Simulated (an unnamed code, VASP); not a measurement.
# Cross-check of AlTlTe2 between VASP and the unnamed code, part 2 of 2

Aim: how closely do two programs agree when they are given the same cell, functional and k mesh? The two relaxations start from unlike cells of this crystal (the structure described is the unnamed code's start), so only their ends are compared.

VASP 6.6.1 and the unnamed code.

So far: The starting structure; VASP: relaxation of cell and atoms, RPBE.

The structure was built from a prototype and need not be the compound's stable phase.

**3. The unnamed code: relaxation of cell and atoms, RPBE**

Level of this step: the unnamed code beside VASP: Kohn-Sham DFT, plane waves, RPBE (unnamed code).

The unnamed code runs on its default PAW (the set named soft_2) files.

Its own start cell and the same functional, mesh and smearing now go to the unnamed code, which takes its cutoff from its data sets.

Contents of input.yaml:

```yaml
crystal:
  lattice:
    - [-1.96891725, 1.96891725, 7.45268535]
    - [1.96891725, -1.96891725, 7.45268535]
    - [1.96891725, 1.96891725, -7.45268535]
  atoms:
    - { symbol: Tl, position: [0.0, 0.0, 0.0] }
    - { symbol: Te, position: [0.352091, 0.352091, 0.0] }
    - { symbol: Te, position: [0.647909, 0.647909, 0.0] }
    - { symbol: Al, position: [0.25, 0.75, 0.5] }
kpoints:
  mp_grid: { grid: [8, 8, 8] }
scf:
  occupations: { method: fermi_dirac, width: 0.05 }
hamiltonian:
  xc: rpbe
output:
  forces: true
  stress: true
  write_density: true
  write_potential: true
  elf: true
  volumetric_format: npy
relax:
  f_tol: 0.02
  max_steps: 50
  cell: {}
```

On the command line:

```console
dft run input.yaml --threads 1 --pin off --max-ram 4096MiB --backend cpu --events-out ev --progress --plain --runs-dir out
```

Numbers of over 12 decimals in the logs are rounded to 6 here.

The log of the run:

```text
basis.fft_grid_basis auto: the FFT boxes are laid along the combinations [[1, -1, 0], [0, 1, 0], [1, 0, 1]] of the cell's own vectors, 5.569, 7.956 and 3.938 Å long. The dense box has 40×54×27 points. Along the cell's own vectors, as sized, it would have 54×54×54, 2.70 times as many. Of the 8 symmetry operations that the crystal satisfies within crystal.symmetry.tolerance (time reversal apart; of a slab, those that k [...]
Engine: dft, aarch64-unknown-linux-gnu
Pseudopotentials: kind: paw
Pseudopotential: Tl, paw, valence charge 13, recommended cutoff 420 eV (normal), Tl.paw
Pseudopotential: Te, paw, valence charge 16, recommended cutoff 420 eV (normal), Te.paw
Pseudopotential: Al, paw, valence charge 3, recommended cutoff 420 eV (normal), Al.paw
Functional definition: RPBE
  parameter kappa = 0.804
  parameter beta = 0.066725
  exchange = rpbe_x(kappa = kappa, mu = beta*pi^2/3)
  correlation = pbe_c(beta = beta)
Crystal: 4 atoms, lattice volume = 115.565 Å³
Basis set: ecut = 420 eV, 2269 PW (Γ), FFT grids on a1−a2, a2, a1+a3, exchange–correlation on 80×108×54 points (8 copies of the dense FFT grid, shifted against one another)
Bands: 29, of which v1, the nominal top of the filled ones, is band 24 counted from 1 (23 counted from 0)
Symmetry: 8 space group operations
Space group: I-4m2 (ITA 119), of the structure as read, at distance tolerance 4.9e-5 Å
k-points: 59 of 512 (time reversal used)
Non-local potential: Tl, projectors of the file, l = 0: 2, l = 1: 2, l = 2: 2, l = 3: 1
Non-local potential: Te, projectors of the file, l = 0: 2, l = 1: 2, l = 2: 2, l = 3: 2
Non-local potential: Al, projectors of the file, l = 0: 2, l = 1: 2, l = 2: 1
PAW form: soft (Blöchl's): semilocal exchange-correlation on the pseudo side does not see the compensation charge
PAW frozen core: Tl, regenerated for the run's functional, and the local potential with it (the file was generated under x = pbe(κ = 0.804, μ = 0.219515), c = pbe(β = 0.066725))
PAW frozen core: Te, regenerated for the run's functional, and the local potential with it (the file was generated under x = pbe(κ = 0.804, μ = 0.219515), c = pbe(β = 0.066725))
PAW frozen core: Al, regenerated for the run's functional, and the local potential with it (the file was generated under x = pbe(κ = 0.804, μ = 0.219515), c = pbe(β = 0.066725))
PAW one-centre angular grid: Tl, 590 points (default); XC on 64 Gauss nodes
PAW one-centre angular grid: Te, 590 points (default); XC on 64 Gauss nodes
PAW one-centre angular grid: Al, 110 points (default); XC on 64 Gauss nodes
Initial density: superposition of atomic densities (neutral atoms: chi_scale 0, normalization atom), corrected by the library's trained network
Initial wavefunctions: pseudopotential atomic-orbital guess
Functional: x = rpbe, c = pbe(β = 0.066725)
SCF iter   1: F=—  HF=-25978.147412 eV  |F-HF|=—  |Δ(HF+E_count)|=         —  Δρ=2.30e-3  dr2=1.14e-2  ethr=1.77e-3  ⟨swp⟩=7.2  Hψ=8189  notcnv=0
preconditioner: auto → Resta (q_TF=auto, 2.357 Å⁻¹)  ε∞=4.0  [insulator: Δε(μ)=0.152 eV  Ē_g=10.543 eV  σ=0.050 eV  W_gap=0.50  n_scr=24 (ndim 8)  ℏωp=18.3 eV  f_vac=0.000  D(μ)=0.16/eV (n_scr^D=0)  ε∞_Penn≈4.0]
SCF iter   2: F=—  HF=-25978.143857 eV  |F-HF|=—  |Δ(HF+E_count)|=   3.55e-3  Δρ=1.10e-3  dr2=2.60e-3  ethr=2.38e-5  ⟨swp⟩=2.6  Hψ=3726  notcnv=0  defer=5
preconditioner: auto → Kerker (q_TF=auto, 2.357 Å⁻¹)  [metal: Δε(μ)=0.134 eV  Ē_g=10.536 eV  σ=0.050 eV  W_gap=0.47  n_scr=24 (ndim 8)  ℏωp=18.3 eV  f_vac=0.000  D(μ)=0.20/eV (n_scr^D=0)]
SCF iter   3: F=—  HF=-25978.143966 eV  |F-HF|=—  |Δ(HF+E_count)|=   1.09e-4  Δρ=4.55e-4  dr2=5.15e-4  ethr=5.42e-6  ⟨swp⟩=2.4  Hψ=2516  notcnv=0  defer=5
SCF iter   4: F=—  HF=-25978.144060 eV  |F-HF|=—  |Δ(HF+E_count)|=   9.42e-5  Δρ=1.47e-4  dr2=4.45e-5  ethr=1.07e-6  ⟨swp⟩=2.0  Hψ=2097  notcnv=0  defer=5
SCF iter   5: F=—  HF=-25978.144107 eV  |F-HF|=—  |Δ(HF+E_count)|=   4.65e-5  Δρ=4.39e-5  dr2=4.07e-6  ethr=9.27e-8  ⟨swp⟩=2.0  Hψ=2418  notcnv=0  defer=5
SCF iter   6: F=—  HF=-25978.144109 eV  |F-HF|=—  |Δ(HF+E_count)|=   2.17e-6  Δρ=1.31e-5  dr2=3.60e-7  ethr=8.48e-9  ⟨swp⟩=2.0  Hψ=2437  notcnv=0  defer=5
[...]
SCF iter   2: F=—  HF=-25978.902754 eV  |F-HF|=—  |Δ(HF+E_count)|=   3.18e-3  Δρ=1.82e-4  dr2=1.91e-6  ethr=1.82e-8  ⟨swp⟩=2.0  Hψ=2541  notcnv=0
SCF iter   3: F=—  HF=-25978.903874 eV  |F-HF|=—  |Δ(HF+E_count)|=   1.12e-3  Δρ=2.29e-5  dr2=6.34e-8  ethr=3.98e-9  ⟨swp⟩=2.0  Hψ=2541  notcnv=0
SCF iter   4: F=—  HF=-25978.903889 eV  |F-HF|=—  |Δ(HF+E_count)|=   1.45e-5  Δρ=1.93e-6  dr2=5.98e-9  ethr=1.32e-10  ⟨swp⟩=3.0  Hψ=3484  notcnv=0
SCF iter   5: F=—  HF=-25978.903889 eV  |F-HF|=—  |Δ(HF+E_count)|=   1.00e-8  Δρ=7.19e-7  dr2=1.17e-9  ethr=1.25e-11  ⟨swp⟩=3.0  Hψ=3092  notcnv=0
SCF iter   6: F=—  HF=-25978.903889 eV  |F-HF|=—  |Δ(HF+E_count)|=   5.66e-9  Δρ=2.18e-7  dr2=7.97e-11  ethr=2.43e-12  ⟨swp⟩=2.0  Hψ=2348  notcnv=0
SCF iter   7: F=-25978.903889 eV  HF=-25978.903889 eV  |F-HF|=1.09e-11  |Δ(HF+E_count)|=  3.53e-10  Δρ=5.11e-8  dr2=5.37e-12  ethr=1.00e-12  ⟨swp⟩=7.1  Hψ=7928  notcnv=0
SCF 6 converged in 7 iterations: F = -25978.903889 eV  dr2 = 5.37e-12
relax step   6: F+E_penalty+E_count = -25978.90388856 eV  Δ(F+E_penalty+E_count) = -6.134e-3 eV  max|allowed force component| = 7.808e-4 eV/Å  Δτ_max = 0.0000 Å  P = +0.049 GPa  Ω = 139.582 Å³  stress off target by 6.31e-2 GPa  SCF on the basis re-selected at this cell (its energy is not comparable with the rows above)  (7 SCF iters)
[...]
relax step   7: F+E_penalty+E_count = -25978.90390053 eV  Δ(F+E_penalty+E_count) = -1.197e-5 eV  max|allowed force component| = 7.915e-4 eV/Å  Δτ_max = 0.0009 Å  P = +0.006 GPa  Ω = 139.824 Å³  energy of the carried Pulay correction = -3.978e-5 eV  (5 SCF iters, dr2 threshold 9.96e-9 eV, accepted)
[...]
relax step   8: F+E_penalty+E_count = -25978.90394779 eV  Δ(F+E_penalty+E_count) = -4.726e-5 eV  max|allowed force component| = 7.917e-4 eV/Å  Δτ_max = 0.0000 Å  P = +0.006 GPa  Ω = 139.824 Å³  stress off target by 1.04e-2 GPa  SCF on the basis re-selected at this cell (its energy is not comparable with the rows above)  (5 SCF iters)
basis re-selected at this cell: Δ(F+E_penalty+E_count) = -4.726e-5 eV, ΔP = -0.000 GPa vs the last step (what re-selecting the basis moved, of the pressure what is left beyond the Pulay correction that the steps carried, after the strain that the cell walked since its last selection, with what the two solves' SCF thresholds leave and, on support functions, any second-order correction that the steps lacked; it is no m [...]
SCF converged after 5 iterations
Free energy (F): -25978.903948 eV
Harris-Foulkes:  -25978.903948 eV  (|F-HF|=1.09e-11)
Internal energy: -25978.903858 eV  (E = F + TS)
E sigma→0 (E₀):  -25978.903903 eV
Entropy (-TS):   -0.000089 eV (-0.022 meV/atom)
Fermi energy:    6.631025 eV
--- Per-component energies (eV) ---
  E_band       = -613.899800
  E_kinetic    = 712.423996
  E_local      = -4036.920206  (includes V_loc(G=0)·N_el)
  E_nonlocal   = -294.763318
  E_hartree    = 2207.239208
  E_xc         = -518.618546
  E_vxc        = -376.347452  (∫ρ·V_xc dr)
  E_paw        = -19989.936957  (= ΣΔE_a)
  E_vpaw       = -1032.770878  (= ΣTr[D̂ρ^β])
  E_aug_tail   = -0.000333  (compensation charges beyond the density's cutoff)
  E_ewald      = -4058.331491
  E_core_change = 0.003788  (= ΣΔE_core)
  E_smearing   = -0.000089  (= −TS)
  E_closure    = 0.000000  (closes the sum)
  Σ components = -25978.903948   (vs F -25978.903948, Δ=0.00e0)
--- Forces (eV/Å), atoms counted from 1 ---
  atom   1  Tl    -0.00000000     0.00000000     0.00000000
  atom   2  Te    -0.00000000     0.00000000     0.00079167
  atom   3  Te     0.00000000     0.00000000    -0.00079167
  atom   4  Al    -0.00000000    -0.00000000    -0.00000000
  max |Σ_I F_I| component: 2.04e-17 eV/Å
--- Stress (GPa, compression-positive) ---
        0.010414       0.000000       0.000000
        0.000000       0.010414       0.000000
        0.000000       0.000000      -0.003441
  P = ⅓ Tr σ = 0.0058 GPa (0.058 kbar)
--- Band table (eV; the first three rows and the last of 59) ---
  k-point 0: bands = [... 20 lower, 4.3231, 4.9489, 5.7501, 5.7501, 7.8339, 8.3192, 10.4789, 10.6419, ... 1 higher]
  k-point 1: bands = [... 20 lower, 4.1664, 4.9205, 5.7236, 5.9653, 8.3959, 8.5096, 9.9808, 10.3313, ... 1 higher]
  k-point 2: bands = [... 20 lower, 3.6362, 4.3855, 5.4531, 5.5391, 8.8558, 8.9861, 9.6498, 9.7682, ... 1 higher]
  k-point 58: bands = [... 20 lower, 4.2282, 5.5524, 6.0082, 6.0082, 7.4031, 8.3018, 9.5245, 9.7025, ... 1 higher]
--- Relaxed structure (6 steps of the walk, 6 accepted, 2 SCFs on fresh bases) ---
  F+E_penalty+E_count = -25978.90394779 eV   max|allowed force component| = 7.917e-4 eV/Å   (the final SCF, on the basis selected at the relaxed cell)
  cell:  # Å, volume = 139.8238 Å³
    - [-2.135544, 2.135544, 7.664858]
    - [2.135544, -2.135544, 7.664858]
    - [2.135544, 2.135544, -7.664858]
  atoms:
    - { symbol: Tl, position: [2.982300136413627e-19, 2.9823001364136225e-19, 0] }
    - { symbol: Te, position: [0.356490, 0.356490, 0] }
    - { symbol: Te, position: [0.643510, 0.643510, 0] }
    - { symbol: Al, position: [0.25, 0.750000, 0.5] }
```

Wall time 2.7 min (1 thread of Arm Neoverse V2, shared host); peak memory 0.51 GiB.

In the SCF lines HF is the Harris–Foulkes energy and dr2 the Hartree energy of the density residual, in eV; the loop may stop once dr2 is under the threshold and the program's other checks hold. Hψ counts applications of the Hamiltonian.

**4. Comparison**

Known differences besides the potentials themselves: the data sets hold 48 valence electrons in the unnamed code (on its default PAW (the set named soft_2) files) and 28 in VASP; the cutoff is 420 eV in the unnamed code and 500 eV in VASP; the unnamed code makes its cores anew for this functional, VASP keeps those of its PBE data sets; the unnamed code adds a Pulay correction to the stress that steers its cell, VASP none. Total energies have different zeros and are not compared.

Both answers:

| quantity | unnamed code | VASP | difference |
| --- | --- | --- | --- |
| volume (Å³) | 139.82 | 139.75 | +0.05 % |
| edge a after relaxation, in the typed setting (Å) | 8.238 | 8.237 | +0.02 % |

**5. Results**

```json
{
  "difference in volume (relaxation of cell and atoms, RPBE)": "0.050 %"
}
```

**Reading.** The difference in volume is 0.050 % (relaxation of cell and atoms, RPBE), within the 1.2 % picked in this series as the mark of a large difference, as far as the stopping tolerances let one tell. The data sets hold unlike numbers of valence electrons (48 in the unnamed code and 28 in VASP), so part of the differences may come from the potentials. Such differences can come from data sets, numerical settings and the points named under the comparisons, not from the functional's error against experiment.

[Lines on the potential files, build, host, timing and source positions are cut from VASP's logs without a mark.]

[Logs are printed without paths, hosts, clocks, repeated set-up lines and the standing remarks that a program may print on its own settings, such as how far it seeks lower states.]

[Hosts, paths, dates, database ids (printed as entryN), source tags and the programs' standing remarks are cut or masked in the printed files.]

[VASP runs that did not converge can be left out without a line of their own.]
